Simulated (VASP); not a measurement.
# BaGa2H2 (P-3m1) in VASP: a series of runs, part 2 of 2

VASP 6.6.1. The steps go on from the part before.

### 5 Single point, PBEsol (strain +0.0525 x Voigt [0, 0, 1, 0, 0, 0])

File INCAR:

```
SYSTEM = BaGa2H2
  ALGO = Normal
  EDIFF = 1E-7
  ENCUT = 520
  GGA = PS
  ISIF = 2
  ISMEAR = 0
  LASPH = .True.
  LCHARG = .False.
  LREAL = .False.
  LWAVE = .False.
  NBANDS = 27
  NELM = 60
  PREC = Accurate
  SIGMA = 0.15
```

File KPOINTS:

```
k-points
0
Gamma
  12 12 10
  0 0 0
```

File POSCAR:

```
BaGa2H2
1.0
    4.5285988553      0.0000000000      0.0000000000
   -2.2642994276      3.9218816522      0.0000000000
    0.0000000000      0.0000000000      5.1563027500
Ba Ga H
1 2 2
Direct
    0.0000000000      0.0000000000      0.0000000000
    0.3333333333      0.6666666667      0.4680000000
    0.6666666667      0.3333333333      0.5320000000
    0.3333333333      0.6666666667      0.1232000000
    0.6666666667      0.3333333333      0.8768000000
```

Potentials or basis: VASP PAW PBE potentials, release 64 (Ba_sv, Ga_d, H).

The run is started by

```console
> cat potpaw_PBE.64/Ba_sv/POTCAR potpaw_PBE.64/Ga_d/POTCAR potpaw_PBE.64/H/POTCAR > POTCAR
> mpirun -np 1 vasp_std > vasp.out
```

OUTCAR:

```text
SYSTEM = BaGa2H2
   EDIFF = 1E-7
   ENCUT = 520
   GGA = PS
   ISIF = 2
   ISMEAR = 0
   LASPH = .True.
   LREAL = .False.
   NELM = 60
   PREC = Accurate

 ion  position               nearest neighbor table
   1  0.000  0.000  0.000-   4 2.69   5 2.69   4 2.69   5 2.69   5 2.69   4 2.69   2 3.56   3 3.56
                             2 3.56   3 3.56   2 3.56   3 3.56   3 3.79   2 3.79   2 3.79   3 3.79
   2  0.333  0.667  0.468-   4 1.78   3 2.64   3 2.64   3 2.64   1 3.56   1 3.56   1 3.56   1 3.79
                             1 3.79   1 3.79
   3  0.667  0.333  0.532-   5 1.78   2 2.64   2 2.64   2 2.64   1 3.56   1 3.56   1 3.56   1 3.79
                             1 3.79   1 3.79
   4  0.333  0.667  0.123-   2 1.78   1 2.69   1 2.69   1 2.69
   5  0.667  0.333  0.877-   3 1.78   1 2.69   1 2.69   1 2.69

  LATTYP: Found a hexagonal cell.
 ALAT       =     4.5285988553
 C/A-ratio  =     1.1386088534

  Lattice vectors:

 A1 = (   4.5285988553,   0.0000000000,   0.0000000000)
 A2 = (  -2.2642994276,   3.9218816522,   0.0000000000)
 A3 = (   0.0000000000,   0.0000000000,   5.1563027500)

Analysis of symmetry for initial positions (statically):
=====================================================================
 Subroutine PRICEL returns:
[... 177 lines left out ...]

 E-fermi :   3.3077     XC(G=0):  -9.6780

 val. band max:        3.2991792039   @ k =   0.3333   0.0000   0.1000
 cond. band min:       3.3294125547   @ k =   0.5000   0.0000   0.1000
 fundamental gap:      0.0302333509
 Fermi energy:         3.3077173552

 k-point     1 :       0.0000    0.0000    0.0000
  band No.  band energies     occupation
      1     -24.7051      2.00000
      2     -11.4471      2.00000
      3     -11.3515      2.00000
      4     -11.3515      2.00000
      5     -11.3497      2.00000
      6     -11.3497      2.00000
[... 709 lines left out ...]
     26       7.7752      0.00000
     27       8.3179      0.00000

 [... further k-points ...]
[... 5 lines left out ...]
  --------------------------------------------------------------------------------------
  -------------------------------------------------------------------------------------
  Total       -1.0896524     -1.0896524     -3.5718019     -0.0000000      0.0000000      0.0000000
  in kB      -19.0634640    -19.0634640    -62.4886583     -0.0000000      0.0000000      0.0000000
  external PRESSURE =     -33.5385288 kB  Pullay stress =       0.0000000 kB

 VOLUME and BASIS-vectors are now :
 -----------------------------------------------------------------------------
  energy-cutoff  :      520.00
  volume of cell :       91.58
      direct lattice vectors                 reciprocal lattice vectors
     4.528598855  0.000000000  0.000000000     0.220818852  0.127489824  0.000000000
    -2.264299428  3.921881652  0.000000000     0.000000000  0.254979647  0.000000000
     0.000000000  0.000000000  5.156302750     0.000000000  0.000000000  0.193937410

 POSITION                                       TOTAL-FORCE (eV/Angst)
 -----------------------------------------------------------------------------------
      0.00000      0.00000      0.00000        -0.000000      0.000000      0.000000
     -0.00000      2.61459      2.41315         0.000000      0.000000     -0.209180
      2.26430      1.30729      2.74315        -0.000000     -0.000000      0.209180
     -0.00000      2.61459      0.63526        -0.000000      0.000000      0.454072
      2.26430      1.30729      4.52105        -0.000000     -0.000000     -0.454072
 -----------------------------------------------------------------------------------
    total drift:                               -0.000000      0.000000      0.000000

  FREE ENERGIE OF THE ION-ELECTRON SYSTEM (eV)
  ---------------------------------------------------
  free  energy   TOTEN  =       -17.6796074824 eV

  energy  without entropy=      -17.6754026044  energy(sigma->0) =      -17.67750504
```

It took 8.4 min on 1 thread of Intel Xeon Platinum 8259CL at 2.50GHz (Skylake/Cascade Lake), shared host; peak memory 0.51 GiB.

What came out:

```
Free energy            : -17.6796 eV
Pressure               : -3.4 GPa
Largest force          : 0.454 eV/Å
Band gap on the k mesh : zero (bands 19 and 20 overlap by 0.79 eV)
```

Forces on the atoms (eV/Å):
```
Ba   0.000  0.000  0.000
Ga   0.000  0.000 -0.209
Ga   0.000  0.000  0.209
H    0.000  0.000  0.454
H    0.000  0.000 -0.454
```

Levels at points of the mesh, in eV from the Fermi level:
```
           k point  band 15  band 16  band 17  band 18  band 19  band 20  band 21  band 22  band 23  band 24
(0.00, 0.00, 0.00)    -9.10    -4.43    -3.53    -0.34    -0.34     0.36     3.54     3.72     3.74     3.74
(0.50, 0.00, 0.00)    -7.04    -6.63    -3.18    -2.07    -0.78    -0.28     1.48     2.61     2.81     4.64
(0.00, 0.00, 0.50)    -8.13    -6.35    -2.15     0.15     0.51     0.51     1.44     1.44     1.90     2.09
(0.50, 0.00, 0.50)    -7.49    -5.75    -3.91    -3.18    -1.40     1.75     3.35     3.77     4.84     5.10
```

Caveat: the cell differs from its parent crystal (strain +0.0525 x Voigt [0, 0, 1, 0, 0, 0]); the cell stands under tension; the PAW data sets were made with another functional, which shifts forces and pressure a little; spin-orbit coupling is left out, which moves the levels of the heavy elements.

### 6 The runs side by side

```csv
cell,gap on the mesh (eV),pressure (GPa),largest force (eV/Å)
"a = 4.529, b = 4.529, c = 4.973 Å, angles 90.0, 90.0, 120.0°, 5 atoms",none,-2.1,0.16
"a = 4.529, b = 4.529, c = 5.046 Å, angles 90.0, 90.0, 120.0°, 5 atoms",none,-2.6,0.29
"a = 4.529, b = 4.529, c = 5.120 Å, angles 90.0, 90.0, 120.0°, 5 atoms",none,-3.1,0.40
"a = 4.529, b = 4.529, c = 5.156 Å, angles 90.0, 90.0, 120.0°, 5 atoms",none,-3.4,0.45
```

Alike in all rows: task single point; level PBEsol; potentials or basis VASP PAW PBE potentials, release 64 (Ba_sv, Ga_d, H); no spin polarisation; k mesh 12 × 12 × 10; cutoff (eV) 520; smearing gaussian 0.15 eV.

Caveats: the PAW data sets were made with another functional, which shifts forces and pressure a little; spin-orbit coupling is left out, which moves the levels of the heavy elements; the cell stands under tension (at least some runs).

Total energies depend on the potentials used, so only differences within one code and one set of settings carry meaning.

The gap in the log of VASP goes by the Fermi energy; the results here count the filled bands.